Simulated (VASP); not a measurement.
# Nb3Au2 (I4/mmm) in VASP: single point with r2SCAN

Aim: the single point of Nb3Au2 with r2SCAN.

Everything below comes from runs of VASP 6.6.1. Logs are shortened: lines on timing, memory, paths and dates and some standing lists are left out, and cuts for length are marked.

## (1) The cell of the first run

It takes space group I4/mmm (No. 139, tetragonal). The conventional cell has a = 3.332 Å, b = 3.332 Å, c = 14.991 Å, α = 90.00°, β = 90.00°, γ = 90.00°. Within 3.7 Å of Nb (site symmetry 4mm) lie 5 Au at 2.79 to 3.00 Å and 9 Nb at 2.79 to 3.33 Å. Within 3.7 Å of Nb (site symmetry 4/mmm) lie 12 Nb at 2.79 to 3.33 Å and 2 Au at 3.00 Å. Within 3.7 Å of Au (site symmetry 4mm) lie 6 Nb at 2.79 to 3.00 Å and 8 Au at 2.79 to 3.33 Å.

## (2) Single point, r2SCAN

Contents of POSCAR:

```
Nb3Au2
1.0
   -1.6657574500      1.6657574500      7.4956298600
    1.6657574500     -1.6657574500      7.4956298600
    1.6657574500      1.6657574500     -7.4956298600
Nb Au
3 2
Direct
    0.3998034374      0.3998034374      0.0000000000
    0.6001965626      0.6001965626      0.0000000000
    0.0000000000      0.0000000000      0.0000000000
    0.1998829135      0.1998829135      0.0000000000
    0.8001170865      0.8001170865      0.0000000000
```

Contents of INCAR.step1:

```
ALGO = Normal
EDIFF = 1E-4
ENCUT = 520
GGA = PE
ISMEAR = -1
LASPH = T
LCHARG = F
LREAL = F
LWAVE = T
NBANDS = 38
NELM = 100
PREC = Accurate
SIGMA = 0.1
```

Contents of INCAR.step2:

```
ALGO = Normal
EDIFF = 1E-6
ENCUT = 520
ISIF = 2
ISMEAR = -1
ISTART = 1
LASPH = T
LCHARG = F
LMIXTAU = T
LREAL = F
LWAVE = F
METAGGA = R2SCAN
NBANDS = 38
NELM = 100
PREC = Accurate
SIGMA = 0.1
```

Contents of KPOINTS:

```
k-points
0
Gamma
  11 11 11
```

Potentials or basis: VASP PAW PBE potentials, release 64 (Nb_sv, Au).

The run is started by

```
$ cat potpaw_PBE.64/Nb_sv/POTCAR potpaw_PBE.64/Au/POTCAR > POTCAR
$ cp INCAR.step1 INCAR
$ mpirun -np 1 vasp_std > vasp.out
$ cp INCAR.step2 INCAR
$ mpirun -np 1 vasp_std > vasp.out
```

OUTCAR:

```text
EDIFF = 1E-6
   ENCUT = 520
   ISIF = 2
   ISMEAR = -1
   ISTART = 1
   LASPH = T
   LREAL = F
   METAGGA = R2SCAN
   NELM = 100
   PREC = Accurate

 ion  position               nearest neighbor table
   1  0.400  0.400  0.000-   5 2.79   5 2.79   5 2.79   5 2.79   3 2.79   3 2.79   3 2.79   3 2.79
                             4 3.00   2 3.00
   2  0.600  0.600  0.000-   4 2.79   4 2.79   4 2.79   4 2.79   3 2.79   3 2.79   3 2.79   3 2.79
                             5 3.00   1 3.00
   3  0.000  0.000  0.000-   2 2.79   1 2.79   2 2.79   1 2.79   2 2.79   1 2.79   1 2.79   2 2.79
                             4 3.00   5 3.00
   4  0.200  0.200  0.000-   2 2.79   2 2.79   2 2.79   2 2.79   5 2.79   5 2.79   5 2.79   5 2.79
                             3 3.00   1 3.00
   5  0.800  0.800  0.000-   1 2.79   1 2.79   1 2.79   1 2.79   4 2.79   4 2.79   4 2.79   4 2.79
                             3 3.00   2 3.00

  LATTYP: Found a body centered tetragonal cell.
 ALAT       =     3.3315149000
 C/A-ratio  =     4.4998327097

  Lattice vectors:

 A1 = (  -1.6657574500,   1.6657574500,   7.4956298600)
 A2 = (   1.6657574500,  -1.6657574500,   7.4956298600)
 A3 = (   1.6657574500,   1.6657574500,  -7.4956298600)

Analysis of symmetry for initial positions (statically):
=====================================================================
 Subroutine PRICEL returns:
 Original cell was already a primitive cell.

 Routine SETGRP: Setting up the symmetry group for a
 body centered tetragonal supercell.

 Subroutine GETGRP returns: Found 16 space group operations
 (whereof 16 operations were pure point group operations)
 out of a pool of 16 trial point group operations.

The static configuration has the point symmetry D_4h.

Analysis of symmetry for dynamics (positions and initial velocities):
=====================================================================
 Subroutine PRICEL returns:
 Original cell was already a primitive cell.

 Routine SETGRP: Setting up the symmetry group for a
 body centered tetragonal supercell.

 Subroutine GETGRP returns: Found 16 space group operations
 (whereof 16 operations were pure point group operations)
 out of a pool of 16 trial point group operations.

The dynamic configuration has the point symmetry D_4h.

 Subroutine INISYM returns: Found 16 space group operations
 (whereof 16 operations are pure point group operations),
 and found     1 'primitive' translations

----------------------------------------------------------------------------------------

                                     Primitive cell

  volume of cell :      83.1939

  direct lattice vectors                    reciprocal lattice vectors
    -1.665757450  1.665757450  7.495629860     0.000000000  0.300163748  0.066705535
     1.665757450 -1.665757450  7.495629860     0.300163748  0.000000000  0.066705535
     1.665757450  1.665757450 -7.495629860     0.300163748  0.300163748  0.000000000

  length of vectors
     7.857096332  7.857096332  7.857096332     0.307486429  0.307486429  0.424495644

  position of ions in fractional coordinates (direct lattice)
     0.399803437  0.399803437  0.000000000
     0.600196563  0.600196563  0.000000000
     0.000000000  0.000000000  0.000000000
     0.199882913  0.199882913  0.000000000
     0.800117087  0.800117087  0.000000000

  ion indices of the primitive-cell ions
   primitive index   ion index
                 1           1
                 2           2
                 3           3
                 4           4
                 5           5

----------------------------------------------------------------------------------------

 KPOINTS: k-points

Automatic generation of k-mesh.
 Grid dimensions read from file:
 generate k-points for:   11   11   11

 Generating k-lattice:

  Cartesian coordinates                     Fractional coordinates (reciprocal lattice)
     0.000000000  0.027287613  0.006064140     0.090909091  0.000000000  0.000000000
     0.027287613  0.000000000  0.006064140     0.000000000  0.090909091  0.000000000
     0.027287613  0.027287613  0.000000000     0.000000000  0.000000000  0.090909091

  Length of vectors
     0.027953312  0.027953312  0.038590513

  Shift w.r.t. Gamma in fractional coordinates (k-lattice)
     0.000000000  0.000000000  0.000000000

 Subroutine IBZKPT returns following result:
 ===========================================

 Found    126 irreducible k-points:

 Following reciprocal coordinates:
            Coordinates               Weight
  0.000000  0.000000  0.000000      1.000000
  0.090909  0.000000 -0.000000      8.000000
  0.181818  0.000000  0.000000      8.000000
  0.272727  0.000000 -0.000000      8.000000
  0.363636  0.000000 -0.000000      8.000000
  0.454545  0.000000 -0.000000      8.000000
[... 16 lines left out ...]
 -0.272727  0.181818 -0.000000     16.000000
 -0.181818  0.181818  0.000000      4.000000
 [... further k-points ...]
   k-points           NKPTS =    126   k-points in BZ     NKDIM =    126   number of bands    NBANDS=     38
   number of dos      NEDOS =    301   number of ions     NIONS =      5
   total plane-waves  NPLWV = 216000
   dimension x,y,z NGX =    60 NGY =   60 NGZ =   60
   dimension x,y,z NGXF=   120 NGYF=  120 NGZF=  120
   ions per type =               3   2
   NGX,Y,Z   is equivalent  to a cutoff of  12.70, 12.70, 12.70 a.u.
   NGXF,Y,Z  is equivalent  to a cutoff of  25.39, 25.39, 25.39 a.u.
 SYSTEM =  unknown system
   PREC   = accura    normal or accurate (medium, high low for compatibility)
   ISTART =      1    job   : 0-new  1-cont  2-samecut
   ICHARG =      0    charge: 1-file 2-atom 10-const
   ISPIN  =      1    spin polarized calculation?
   LNONCOLLINEAR =      F non collinear calculations
   LSORBIT =      F    spin-orbit coupling
   LASPH  =      T    aspherical Exc in radial PAW
   ENCUT  =  520.0 eV  38.22 Ry    6.18 a.u.  14.61 14.61 14.61*2*pi/ulx,y,z
   NELM   =    100;   NELMIN=  2; NELMDL=  0     # of ELM steps
   EDIFF  = 0.1E-05   stopping-criterion for ELM
   LREAL  =      F    real-space projection
   EDIFFG = 0.1E-04   stopping-criterion for IOM
   NSW    =      0    number of steps for IOM
   IBRION =     -1    ionic relax: 0-MD 1-quasi-New 2-CG
   NFREE  =      0    steps in history (QN), initial steepest desc. (CG)
   ISIF   =      2    stress and relaxation
   ISYM   =      2    0-nonsym 1-usesym 2-fastsym
   POTIM  = 0.5000    time-step for ionic-motion
   TEBEG  =    0.0;   TEEND  =   0.0 temperature during run
   PSTRESS=    0.0 pullay stress
   NELECT =      61.0000    total number of electrons
   NUPDOWN=      -1.0000    fix difference up-down
   EMIN   =  10.00;   EMAX   =-10.00  energy-range for DOS
   EFERMI =   0.00;   METHOD = LEGACY
   ISMEAR =    -1;   SIGMA  =   0.10  broadening in eV -4-tet -1-fermi 0-gaus
   EFERMI_NEDOS =   21; number of points for ismear=-14 and -15
   IALGO  =     38    algorithm
   IMIX   =      4    mixing-type and parameters
     AMIX     =   0.40;   BMIX     =  1.00
     AMIX_MAG =   1.60;   BMIX_MAG =  1.00
  volume/ion in A,a.u.               =      16.64       112.28
  Fermi-wavevector in a.u.,A,eV,Ry     =   1.476231  2.789671 29.650592  2.179257
  Thomas-Fermi vector in A             =   2.590783
   LORBIT       =      0    0 simple, 1 ext, 2 COOP (PROOUT), +10 PAW based schemes
   METAGGA = R2SCAN    functional components
   LHFCALC =     F    Hartree Fock is set to
   AEXX    =    0.0000 exact exchange contribution
   IVDW    =     0    specifies the selected vdW correction
   LEPSILON=     F    determine dielectric tensor
   LRPA    =     F    only Hartree local field effects (RPA)
 non-spin polarized calculation
  energy-cutoff  :      520.00
  volume of cell :       83.19
 maximum number of plane-waves:      2268
   NGX = 29   NGY = 29   NGZ = 29

 number of electron      61.0000004 magnetization

 Free energy of the ion-electron system (eV)
  ---------------------------------------------------
  ext. energy  EPLUGINS =         0.00000000
  ---------------------------------------------------
  free energy    TOTEN  =      -176.54388697 eV

  energy without entropy =     -176.44720320  energy(sigma->0) =     -176.49554508

 E-fermi :  11.7620     XC(G=0): -14.0262

 val. band max:       11.7521501290   @ k =  -0.3636   0.1818   0.0909
 cond. band min:      11.7643642190   @ k =  -0.2727   0.3636   0.0909
 fundamental gap:      0.0122140900
 Fermi energy:        11.7619976238

 k-point     1 :       0.0000    0.0000    0.0000
  band No.  band energies     occupation
      1     -44.9972      2.00000
      2     -44.9144      2.00000
      3     -44.1037      2.00000
      4     -20.5137      2.00000
      5     -20.4256      2.00000
      6     -20.4256      2.00000
[... 30 lines left out ...]
     37      14.3393      0.00000
     38      14.5377      0.00000

 k-point     2 :       0.0909    0.0000   -0.0000
  band No.  band energies     occupation
      1     -44.9920      2.00000
      2     -44.9128      2.00000
      3     -44.1061      2.00000
      4     -20.5644      2.00000
      5     -20.4107      2.00000
      6     -20.3964      2.00000
[... 30 lines left out ...]
     37      14.6669      0.00000
     38      15.2117      0.00000

 k-point     3 :       0.1818    0.0000    0.0000
  band No.  band energies     occupation
      1     -44.9780      2.00000
      2     -44.9086      2.00000
      3     -44.1128      2.00000
      4     -20.6453      2.00000
      5     -20.4626      2.00000
      6     -20.3767      2.00000
[... 30 lines left out ...]
     37      14.6306      0.00000
[... 781 lines left out ...]
 k-point    23 :      -0.2727    0.1818   -0.0000
  band No.  band energies     occupation
      1     -44.9471      2.00000
      2     -44.8974      2.00000
      3     -44.1227      2.00000
      4     -20.6796      2.00000
      5     -20.5515      2.00000
      6     -20.5458      2.00000
[... 30 lines left out ...]
     37      14.9795      0.00000
     38      15.3350      0.00000

 k-point    24 :      -0.1818    0.1818    0.0000
  band No.  band energies     occupation
      1     -44.9623      2.00000
      2     -44.9028      2.00000
      3     -44.1177      2.00000
      4     -20.6303      2.00000
      5     -20.5395      2.00000
      6     -20.4847      2.00000
[... 30 lines left out ...]
     37      14.9730      0.00000
     38      15.0346      0.00000

 [... further k-points ...]

------------------------ aborting loop because EDIFF is reached ----------------------------------------

  FORCE on cell =-STRESS in cart. coord.  units (eV):
  Direction    XX          YY          ZZ          XY          YZ          ZX
  --------------------------------------------------------------------------------------
  -------------------------------------------------------------------------------------
  Total        6.7511618      6.7511618      6.8365742      0.0000000      0.0000000      0.0000000
  in kB      130.0161942    130.0161942    131.6610943      0.0000000      0.0000000      0.0000000
  external PRESSURE =     130.5644942 kB  Pullay stress =       0.0000000 kB

 VOLUME and BASIS-vectors are now :
 -----------------------------------------------------------------------------
  energy-cutoff  :      520.00
  volume of cell :       83.19
      direct lattice vectors                 reciprocal lattice vectors
    -1.665757450  1.665757450  7.495629860     0.000000000  0.300163748  0.066705535
     1.665757450 -1.665757450  7.495629860     0.300163748  0.000000000  0.066705535
     1.665757450  1.665757450 -7.495629860     0.300163748  0.300163748  0.000000000

 POSITION                                       TOTAL-FORCE (eV/Angst)
 -----------------------------------------------------------------------------------
      0.00000      0.00000      5.99356        -0.000000     -0.000000      0.001615
      0.00000      0.00000      8.99770        -0.000000     -0.000000     -0.001615
      0.00000      0.00000      0.00000        -0.000000     -0.000000     -0.000000
      0.00000      0.00000      2.99650         0.000000      0.000000     -0.031835
      0.00000      0.00000     11.99476        -0.000000     -0.000000      0.031835
 -----------------------------------------------------------------------------------
    total drift:                               -0.000000      0.000000      0.000000

  FREE ENERGIE OF THE ION-ELECTRON SYSTEM (eV)
  ---------------------------------------------------
  free  energy   TOTEN  =      -176.5438869650 eV

  energy  without entropy=     -176.4472031977  energy(sigma->0) =     -176.49554508
```

Run time: 55 min. Hardware: 1 thread of Intel Xeon 6975P-C (Granite Rapids), shared host; peak memory 0.72 GiB.

Results:

| Item | Value |
| --- | --- |
| Free energy | -176.5439 eV |
| Pressure | 13.1 GPa |
| Largest force | 0.032 eV/Å |
| Band gap on the k mesh | zero (an odd number of electrons rules out a gap without spin polarisation) |

Forces on the atoms (eV/Å):
```
Nb   0.000  0.000  0.002
Nb   0.000  0.000 -0.002
Nb   0.000  0.000  0.000
Au   0.000  0.000 -0.032
Au   0.000  0.000  0.032
```

Stress tensor (GPa, compression positive):
```
13.00  0.00  0.00
 0.00 13.00  0.00
 0.00  0.00 13.17
```

Caveat: the cell stands under pressure; the PAW data sets were made with another functional, which shifts forces and pressure a little; spin-orbit coupling is left out, which moves the levels of the heavy elements.
